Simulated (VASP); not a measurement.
# BaSr4 (Im-3m) in VASP: a series of runs

BaSr4 is run at these levels: PBE; tasks: single point, relaxation of cell and atoms.

All numbers are computed with VASP 6.6.1; they aren't measurements. Logs are shortened: lines on timing, memory, paths and dates and some standing lists are left out, and cuts for length are marked.

## 1. The cell of the first run

It takes space group Im-3m (No. 229, cubic). Conventional cell: a = 8.893 Å, b = 8.893 Å, c = 8.893 Å, α = 90.00°, β = 90.00°, γ = 90.00°. Within 5.1 Å of Ba (site symmetry m-3m) lie 8 Sr at 3.85 Å. Sr (site symmetry -3m) has 2 Ba at 3.85 Å and 6 Sr at 4.45 Å within 5.1 Å.

The cell was generated, and may not be a known phase.

## 2. Single point, PBE

The input, INCAR:

```
SYSTEM = BaSr4
  ALGO = Normal
  EDIFF = 1E-7
  ENCUT = 520
  GGA = PE
  ISIF = 2
  ISMEAR = 0
  LASPH = .TRUE.
  LCHARG = .FALSE.
  LREAL = .FALSE.
  LWAVE = .FALSE.
  NBANDS = 33
  NELM = 100
  PREC = Accurate
  SIGMA = 0.1
```

The input, KPOINTS:

```
k-points
0
G
  6 6 6
  0 0 0
```

The input, POSCAR:

```
BaSr4
1.0
   -4.4462823270      4.4462823270      4.4462823270
    4.4462823270     -4.4462823270      4.4462823270
    4.4462823270      4.4462823270     -4.4462823270
Ba Sr
1 4
Direct
    0.0000000000      0.0000000000      0.0000000000
    0.0000000000      0.0000000000      0.5000000000
    0.5000000000      0.0000000000      0.0000000000
    0.5000000000      0.5000000000      0.5000000000
    0.0000000000      0.5000000000      0.0000000000
```

Potentials or basis: VASP PAW PBE potentials, release 64 (Ba_sv, Sr_sv).

Run with:

```
$ cat potpaw_PBE.64/Ba_sv/POTCAR potpaw_PBE.64/Sr_sv/POTCAR > POTCAR
$ mpirun -np 1 vasp_std > vasp.out
```

OUTCAR:

```text
SYSTEM = BaSr4
   EDIFF = 1E-7
   ENCUT = 520
   GGA = PE
   ISIF = 2
   ISMEAR = 0
   LASPH = .TRUE.
   LREAL = .FALSE.
   NELM = 100
   PREC = Accurate

 ion  position               nearest neighbor table
   1  0.000  0.000  0.000-   2 3.85   3 3.85   4 3.85   5 3.85   2 3.85   5 3.85   3 3.85   4 3.85

   2  0.000  0.000  0.500-   1 3.85   1 3.85   4 4.45   5 4.45   3 4.45   5 4.45   3 4.45   4 4.45

   3  0.500  0.000  0.000-   1 3.85   1 3.85   4 4.45   5 4.45   4 4.45   2 4.45   2 4.45   5 4.45

   4  0.500  0.500  0.500-   1 3.85   1 3.85   3 4.45   5 4.45   3 4.45   5 4.45   2 4.45   2 4.45

   5  0.000  0.500  0.000-   1 3.85   1 3.85   3 4.45   4 4.45   2 4.45   2 4.45   4 4.45   3 4.45

  LATTYP: Found a body centered cubic cell.
 ALAT       =     8.8925646540

  Lattice vectors:

 A1 = (  -4.4462823270,   4.4462823270,   4.4462823270)
 A2 = (   4.4462823270,  -4.4462823270,   4.4462823270)
 A3 = (   4.4462823270,   4.4462823270,  -4.4462823270)

Analysis of symmetry for initial positions (statically):
=====================================================================
 Subroutine PRICEL returns:
 Original cell was already a primitive cell.

 Routine SETGRP: Setting up the symmetry group for a
 body centered cubic supercell.

 Subroutine GETGRP returns: Found 48 space group operations
 (whereof 48 operations were pure point group operations)
 out of a pool of 48 trial point group operations.

The static configuration has the point symmetry O_h .

Analysis of symmetry for dynamics (positions and initial velocities):
=====================================================================
 Subroutine PRICEL returns:
 Original cell was already a primitive cell.

 Routine SETGRP: Setting up the symmetry group for a
 body centered cubic supercell.

 Subroutine GETGRP returns: Found 48 space group operations
 (whereof 48 operations were pure point group operations)
 out of a pool of 48 trial point group operations.

The dynamic configuration has the point symmetry O_h .

 Subroutine INISYM returns: Found 48 space group operations
 (whereof 48 operations are pure point group operations),
 and found     1 'primitive' translations

----------------------------------------------------------------------------------------

                                     Primitive cell

[... 86 lines left out ...]
   NELM   =    100;   NELMIN=  2; NELMDL= -5     # of ELM steps
   EDIFF  = 0.1E-06   stopping-criterion for ELM
   LREAL  =      F    real-space projection
   EDIFFG = 0.1E-05   stopping-criterion for IOM
   NSW    =      0    number of steps for IOM
   IBRION =     -1    ionic relax: 0-MD 1-quasi-New 2-CG
   NFREE  =      0    steps in history (QN), initial steepest desc. (CG)
   ISIF   =      2    stress and relaxation
   ISYM   =      2    0-nonsym 1-usesym 2-fastsym
   POTIM  = 0.5000    time-step for ionic-motion
   TEBEG  =    0.0;   TEEND  =   0.0 temperature during run
   PSTRESS=    0.0 pullay stress
   NELECT =      50.0000    total number of electrons
   NUPDOWN=      -1.0000    fix difference up-down
   EMIN   =  10.00;   EMAX   =-10.00  energy-range for DOS
   EFERMI =   0.00;   METHOD = LEGACY
   ISMEAR =     0;   SIGMA  =   0.10  broadening in eV -4-tet -1-fermi 0-gaus
   EFERMI_NEDOS =   21; number of points for ismear=-14 and -15
   IALGO  =     38    algorithm
   IMIX   =      4    mixing-type and parameters
     AMIX     =   0.40;   BMIX     =  1.00
     AMIX_MAG =   1.60;   BMIX_MAG =  1.00
  volume/ion in A,a.u.               =      70.32       474.55
  Fermi-wavevector in a.u.,A,eV,Ry     =   0.854505  1.614780  9.934679  0.730178
  Thomas-Fermi vector in A             =   1.971111
   LORBIT       =      0    0 simple, 1 ext, 2 COOP (PROOUT), +10 PAW based schemes
   GGA     = PE    functional components
   LHFCALC =     F    Hartree Fock is set to
   AEXX    =    0.0000 exact exchange contribution
   IVDW    =     0    specifies the selected vdW correction
   LEPSILON=     F    determine dielectric tensor
   LRPA    =     F    only Hartree local field effects (RPA)
 non-spin polarized calculation
 Gauss-broadening in eV      SIGMA  =   0.10
  energy-cutoff  :      520.00
  volume of cell :      351.60
 maximum number of plane-waves:      9502
 NGX is ok and might be reduce to    60
   NGX = 29   NGY = 29   NGZ = 29

 number of electron      49.9999998 magnetization

 Free energy of the ion-electron system (eV)
  ---------------------------------------------------
  ext. energy  EPLUGINS =         0.00000000
  ---------------------------------------------------
  free energy    TOTEN  =        -5.97532170 eV

  energy without entropy =       -5.92939959  energy(sigma->0) =       -5.95236064

 E-fermi :   0.6776     XC(G=0):  -6.6152

 val. band max:        0.6452782892   @ k =   0.3333   0.1667  -0.0000
 cond. band min:       0.6794490388   @ k =  -0.3333   0.3333   0.1667
 fundamental gap:      0.0341707496
 Fermi energy:         0.6775963470

 k-point     1 :       0.0000    0.0000    0.0000
  band No.  band energies     occupation
      1     -36.2884      2.00000
      2     -36.2832      2.00000
      3     -36.2832      2.00000
      4     -36.2832      2.00000
      5     -27.8077      2.00000
      6     -18.2941      2.00000
[... 565 lines left out ...]
     32       1.9031      0.00000
     33       1.9049      0.00000

------------------------ aborting loop because EDIFF is reached ----------------------------------------

  FORCE on cell =-STRESS in cart. coord.  units (eV):
  Direction    XX          YY          ZZ          XY          YZ          ZX
  --------------------------------------------------------------------------------------
  -------------------------------------------------------------------------------------
  Total        0.0124491      0.0124491      0.0124491      0.0000000     -0.0000000      0.0000000
  in kB        0.0567280      0.0567280      0.0567280      0.0000000     -0.0000000      0.0000000
  external PRESSURE =       0.0567280 kB  Pullay stress =       0.0000000 kB

 VOLUME and BASIS-vectors are now :
 -----------------------------------------------------------------------------
  energy-cutoff  :      520.00
  volume of cell :      351.60
      direct lattice vectors                 reciprocal lattice vectors
    -4.446282327  4.446282327  4.446282327     0.000000000  0.112453498  0.112453498
     4.446282327 -4.446282327  4.446282327     0.112453498  0.000000000  0.112453498
     4.446282327  4.446282327 -4.446282327     0.112453498  0.112453498  0.000000000

 POSITION                                       TOTAL-FORCE (eV/Angst)
 -----------------------------------------------------------------------------------
      0.00000      0.00000      0.00000         0.000000     -0.000000     -0.000000
      2.22314      2.22314     -2.22314         0.000000     -0.000000      0.000000
     -2.22314      2.22314      2.22314         0.000000      0.000000      0.000000
      2.22314      2.22314      2.22314        -0.000000      0.000000     -0.000000
      2.22314     -2.22314      2.22314        -0.000000     -0.000000     -0.000000
 -----------------------------------------------------------------------------------
    total drift:                               -0.000000     -0.000000      0.000000

  FREE ENERGIE OF THE ION-ELECTRON SYSTEM (eV)
  ---------------------------------------------------
  free  energy   TOTEN  =        -5.9753216988 eV

  energy  without entropy=       -5.9293995888  energy(sigma->0) =       -5.95236064
```

Run time: 1.9 min. Hardware: 1 thread of Intel Xeon 6975P-C (Granite Rapids), shared host; peak memory 0.57 GiB.

What came out:

```
Free energy            : -5.9753 eV
Pressure               : 0.0 GPa
Band gap on the k mesh : zero (bands 25 and 26 overlap by 0.59 eV)
```

Caveat: spin-orbit coupling is left out, which moves the levels of the heavy elements.

## 3. Relaxation of cell and atoms, PBE

This run uses another cell than the first one, of 69.21 Å³/atom.

The input, INCAR:

```
PREC     = Accurate       # precision mode
ENCUT    = 600            # plane-wave cutoff, eV
EDIFF    = 1E-6           # SCF threshold, eV
ISMEAR   = 0              # smearing method
SIGMA    = 0.1            # smearing width, eV
LREAL    = False          # projectors in reciprocal space
LASPH    = True           # aspherical terms in the spheres
NELM     = 100            # most SCF steps
ALGO     = Normal         # electronic algorithm
ISIF     = 3              # what is computed and relaxed
LWAVE    = False          # write WAVECAR
LCHARG   = False          # write CHGCAR
GGA      = PE             # functional
IBRION   = 2              # ionic algorithm
NSW      = 100            # ionic steps
EDIFFG   = -0.01          # ionic threshold
```

The input, KPOINTS:

```
regular mesh
0
Gamma
  6 6 6
```

POSCAR: that of step 2 with these lines changed.

```diff
@@ -2,5 +2,5 @@
 1.0
-   -4.4462823270      4.4462823270      4.4462823270
-    4.4462823270     -4.4462823270      4.4462823270
-    4.4462823270      4.4462823270     -4.4462823270
+   -4.4227621924      4.4227621924      4.4227621924
+    4.4227621924     -4.4227621924      4.4227621924
+    4.4227621924      4.4227621924     -4.4227621924
 Ba Sr
```

Potentials or basis: VASP PAW PBE potentials, release 64 (Ba_sv, Sr_sv).

Run with:

```
$ cat potpaw_PBE.64/Ba_sv/POTCAR potpaw_PBE.64/Sr_sv/POTCAR > POTCAR
$ mpirun -np 1 vasp_std > vasp.out
```

Wall time 4.5 min (1 thread of Intel Xeon 6975P-C (Granite Rapids), shared host); peak memory 0.68 GiB.

Results (log left out):

```yaml
Free_energy: -5.9752 eV
Relaxed_volume: 70.18 Å³/atom
Relaxed_cell: a = 7.696 Å, b = 7.696 Å, c = 7.696 Å, α = 109.47°, β = 109.47°, γ = 109.47°
Space_group_after_relaxing_to_0.1_Å: Im-3m (No. 229)
Energy_gained_by_relaxing: 0.3 meV/atom
Ionic_steps: 3
Pressure_after_relaxing: 0.0 GPa
Band_gap_on_the_k_mesh: zero (bands 25 and 26 overlap by 0.59 eV)
```

The path:
```tsv
step	energy change (eV)	largest force (eV/Å)	pressure (GPa)	volume (Å³)
1	0.0000	0.0000	0.09	346.05
2	-0.0010	0.0000	0.06	348.03
3	-0.0017	0.0000	0.02	350.90
```

Final structure:
```cif
data_structure
_symmetry_space_group_name_H-M 'P 1'
_symmetry_Int_Tables_number 1
_cell_length_a 7.6960
_cell_length_b 7.6960
_cell_length_c 7.6960
_cell_angle_alpha 109.471
_cell_angle_beta 109.471
_cell_angle_gamma 109.471
_cell_volume 350.90
loop_
_atom_site_label
_atom_site_type_symbol
_atom_site_fract_x
_atom_site_fract_y
_atom_site_fract_z
_atom_site_occupancy
Ba1 Ba 0.00000 0.00000 0.00000 1
Sr1 Sr 0.00000 0.00000 0.50000 1
Sr2 Sr 0.50000 0.00000 0.00000 1
Sr3 Sr 0.50000 0.50000 0.50000 1
Sr4 Sr 0.00000 0.50000 0.00000 1
```

Levels at points of the mesh, in eV from the Fermi level:
| k point | band 21 | band 22 | band 23 | band 24 | band 25 | band 26 | band 27 | band 28 | band 29 | band 30 |
| --- | --- | --- | --- | --- | --- | --- | --- | --- | --- | --- |
| (0.00, 0.00, 0.00) | -2.91 | -0.52 | -0.52 | -0.52 | -0.35 | -0.35 | 0.15 | 0.78 | 0.78 | 1.50 |
| (0.50, 0.00, 0.00) | -1.96 | -1.56 | -0.51 | -0.20 | 0.09 | 0.25 | 0.26 | 0.34 | 0.77 | 1.02 |
| (0.50, 0.50, 0.50) | -1.08 | -1.08 | -1.08 | -0.54 | -0.44 | -0.44 | 1.03 | 1.03 | 1.03 | 1.23 |

Caveat: spin-orbit coupling is left out, which moves the levels of the heavy elements.

## 4. Single point, PBE

This run uses another cell than the first one, of 69.21 Å³/atom.

The input, INCAR:

```
SYSTEM = BaSr4
PREC = Accurate ; ENCUT = 520
EDIFF = 1E-6 ; ISMEAR = 0
SIGMA = 0.1 ; LREAL = .False.
LASPH = .True. ; NELM = 100
ALGO = Normal ; ISIF = 2
LWAVE = .False. ; LCHARG = .False.
GGA = PE ; NBANDS = 33
```

The input, KPOINTS:

```
Automatic mesh
0
Gamma
  4 4 4
  0 0 0
```

POSCAR is that of step 3.

Potentials or basis: VASP PAW PBE potentials, release 64 (Ba_sv, Sr_sv).

Run with:

```
$ cat potpaw_PBE.64/Ba_sv/POTCAR potpaw_PBE.64/Sr_sv/POTCAR > POTCAR
$ mpirun -np 1 vasp_std > vasp.out
```

OUTCAR:

```text
SYSTEM = BaSr4
   PREC = Accurate
   ENCUT = 520
   EDIFF = 1E-6
   ISMEAR = 0
   LREAL = .False.
   LASPH = .True.
   NELM = 100
   ISIF = 2
   GGA = PE

 ion  position               nearest neighbor table
   1  0.000  0.000  0.000-   2 3.83   3 3.83   4 3.83   5 3.83   2 3.83   5 3.83   3 3.83   4 3.83

   2  0.000  0.000  0.500-   1 3.83   1 3.83   4 4.42   5 4.42   3 4.42   5 4.42   3 4.42   4 4.42

   3  0.500  0.000  0.000-   1 3.83   1 3.83   4 4.42   5 4.42   4 4.42   2 4.42   2 4.42   5 4.42

   4  0.500  0.500  0.500-   1 3.83   1 3.83   3 4.42   5 4.42   3 4.42   5 4.42   2 4.42   2 4.42

   5  0.000  0.500  0.000-   1 3.83   1 3.83   3 4.42   4 4.42   2 4.42   2 4.42   4 4.42   3 4.42

  LATTYP: Found a body centered cubic cell.
 ALAT       =     8.8455243848

  Lattice vectors:

 A1 = (  -4.4227621924,   4.4227621924,   4.4227621924)
 A2 = (   4.4227621924,  -4.4227621924,   4.4227621924)
 A3 = (   4.4227621924,   4.4227621924,  -4.4227621924)

Analysis of symmetry for initial positions (statically):
=====================================================================
[... 163 lines left out ...]

 val. band max:        0.6901380662   @ k =   0.5000   0.5000   0.2500
 cond. band min:       0.7496018936   @ k =  -0.2500   0.2500   0.2500
 fundamental gap:      0.0594638274
 Fermi energy:         0.7132228925

 k-point     1 :       0.0000    0.0000    0.0000
  band No.  band energies     occupation
      1     -36.2189      2.00000
      2     -36.2133      2.00000
      3     -36.2133      2.00000
      4     -36.2133      2.00000
      5     -27.7323      2.00000
      6     -18.2310      2.00000
[... 277 lines left out ...]
     32       1.9723      0.00000
     33       1.9723      0.00000

------------------------ aborting loop because EDIFF is reached ----------------------------------------

  FORCE on cell =-STRESS in cart. coord.  units (eV):
  Direction    XX          YY          ZZ          XY          YZ          ZX
  --------------------------------------------------------------------------------------
  -------------------------------------------------------------------------------------
  Total        0.0836315      0.0836315      0.0836315     -0.0000000      0.0000000     -0.0000000
  in kB        0.3872039      0.3872039      0.3872039     -0.0000000      0.0000000     -0.0000000
  external PRESSURE =       0.3872039 kB  Pullay stress =       0.0000000 kB

 VOLUME and BASIS-vectors are now :
 -----------------------------------------------------------------------------
  energy-cutoff  :      520.00
  volume of cell :      346.05
      direct lattice vectors                 reciprocal lattice vectors
    -4.422762192  4.422762192  4.422762192     0.000000000  0.113051523  0.113051523
     4.422762192 -4.422762192  4.422762192     0.113051523  0.000000000  0.113051523
     4.422762192  4.422762192 -4.422762192     0.113051523  0.113051523  0.000000000

 POSITION                                       TOTAL-FORCE (eV/Angst)
 -----------------------------------------------------------------------------------
      0.00000      0.00000      0.00000         0.000000      0.000000     -0.000000
      2.21138      2.21138     -2.21138         0.000000     -0.000000     -0.000000
     -2.21138      2.21138      2.21138         0.000000     -0.000000     -0.000000
      2.21138      2.21138      2.21138        -0.000000     -0.000000      0.000000
      2.21138     -2.21138      2.21138        -0.000000      0.000000      0.000000
 -----------------------------------------------------------------------------------
    total drift:                               -0.000000     -0.000000      0.000000

  FREE ENERGIE OF THE ION-ELECTRON SYSTEM (eV)
  ---------------------------------------------------
  free  energy   TOTEN  =        -5.9761400189 eV

  energy  without entropy=       -5.9346539392  energy(sigma->0) =       -5.95539698
```

OSZICAR:

```text
N       E                     dE             d eps       ncg     rms          rms(c)
DAV:   1     0.380488729525E+03    0.38049E+03   -0.21577E+04   528   0.124E+03
DAV:   2     0.272459077996E+02   -0.35324E+03   -0.34739E+03   648   0.296E+02
DAV:   3    -0.407367109044E+01   -0.31320E+02   -0.30831E+02   799   0.695E+01
DAV:   4    -0.670995639829E+01   -0.26363E+01   -0.26206E+01   848   0.187E+01
DAV:   5    -0.682261944046E+01   -0.11266E+00   -0.11261E+00   847   0.302E+00    0.141E+01
DAV:   6    -0.597707850234E+01    0.84554E+00   -0.29440E+00   664   0.330E+00    0.101E+01
DAV:   7    -0.597622379630E+01    0.85471E-03   -0.42192E-01   792   0.187E+00    0.380E+00
DAV:   8    -0.597540081143E+01    0.82298E-03   -0.37871E-02   782   0.785E-01    0.303E-01
DAV:   9    -0.597595362354E+01   -0.55281E-03   -0.20053E-03   740   0.138E-01    0.113E-01
DAV:  10    -0.597612224944E+01   -0.16863E-03   -0.30525E-04   703   0.808E-02    0.444E-02
DAV:  11    -0.597613560383E+01   -0.13354E-04   -0.35199E-05   727   0.205E-02    0.197E-02
DAV:  12    -0.597614015451E+01   -0.45507E-05   -0.41351E-06   542   0.943E-03    0.378E-03
DAV:  13    -0.597614001888E+01    0.13563E-06   -0.66501E-07   469   0.380E-03
   1 F= -.59761400E+01 E0= -.59553970E+01  d E =-.414861E-01
```

It took 67 s on 1 thread of Intel Xeon 6975P-C (Granite Rapids), shared host; peak memory 0.51 GiB.

Results:

```
Free energy            : -5.9761 eV
Pressure               : 0.0 GPa
Band gap on the k mesh : zero (bands 25 and 26 overlap by 0.72 eV)
```

Caveat: spin-orbit coupling is left out, which moves the levels of the heavy elements.

## 5. The runs side by side

```tsv
task	cell	k mesh	cutoff (eV)	gap on the mesh (eV)	pressure (GPa)
single point	a = 7.701 Å, angles 109.5°, 5 atoms	6 × 6 × 6	520	none	0.0
relaxation of cell and atoms	relaxed from a = 7.660 Å, angles 109.5°, 5 atoms	6 × 6 × 6	600	none	0.0
single point	a = 7.660 Å, angles 109.5°, 5 atoms	4 × 4 × 4	520	none	0.0
```

Alike in all rows: level PBE; potentials or basis VASP PAW PBE potentials, release 64 (Ba_sv, Sr_sv); no spin polarisation; smearing gaussian 0.1 eV.

Caveats: spin-orbit coupling is left out, which moves the levels of the heavy elements.

Absolute energies hang on the potentials; compare differences alone.

The gap in the log of VASP goes by the Fermi energy; the results here count the filled bands.